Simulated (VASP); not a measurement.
## CsF (rock salt): computed properties

The numbers are results of PBEsol GGA, VASP's PBE PAW potentials (set 64) (plane waves; VASP), not measurements.

* **space group**: Fm-3m (225)
* **cell**: a = 5.959 Å, b = 5.959 Å, c = 5.959 Å, α = 90.00°, β = 90.00°, γ = 90.00°
* **volume per atom**: 26.46 Å³/atom
* **band gap (over mesh and band path)**: 5.36 eV
* **smallest direct gap (over mesh and band path)**: 5.62 eV
* **Hill bulk modulus**: 25.8 GPa
* **Hill shear modulus**: 11.1 GPa
* **Poisson's ratio**: 0.311
* **band-edge character without spin-orbit coupling**: indirect, X to Γ
* **band gap with spin-orbit coupling**: 5.32 eV
* **density**: 4.77 g/cm³
* **mean ε∞ (DFPT)**: 2.42
* **mean ε∞ (independent particles)**: 2.61
* **mean static ε**: 9.42
* **optical Γ-point spectrum**: 120 (×3) cm⁻¹
* **C11**: 50.2 GPa
* **C12**: 13.5 GPa
* **C44**: 7.8 GPa

```yaml
crystal:
  lattice:
    - [0.00000, 2.97972, 2.97972]
    - [2.97972, 0.00000, 2.97972]
    - [2.97972, 2.97972, 0.00000]
  atoms:
    - { symbol: Cs, position: [0.00000, 0.00000, 0.00000] }
    - { symbol: F, position: [0.50000, 0.50000, 0.50000] }
```

Measured: gap 9.90 eV (computed value off by -4.54 eV), as given by Aguado et al., (1998), arXiv:cond-mat/9809176; ε∞ 2.16 at 297 K (computed value off by +11.8 %), as given by H. H. Li, Journal of Physical and Chemical Reference Data (1976), doi:10.1063/1.555536 [long-wavelength limit of the electronic terms of a dispersion formula fitted to measured refractive indices over 0.15-30.0 um; lattice terms left out]. Unless said otherwise, spin-orbit coupling is left out, though it shifts the bands of the heavy elements here.

The compound is CsF in the rock salt structure. It was relaxed first. Symmetry was kept, so distortions that lower it aren't found.
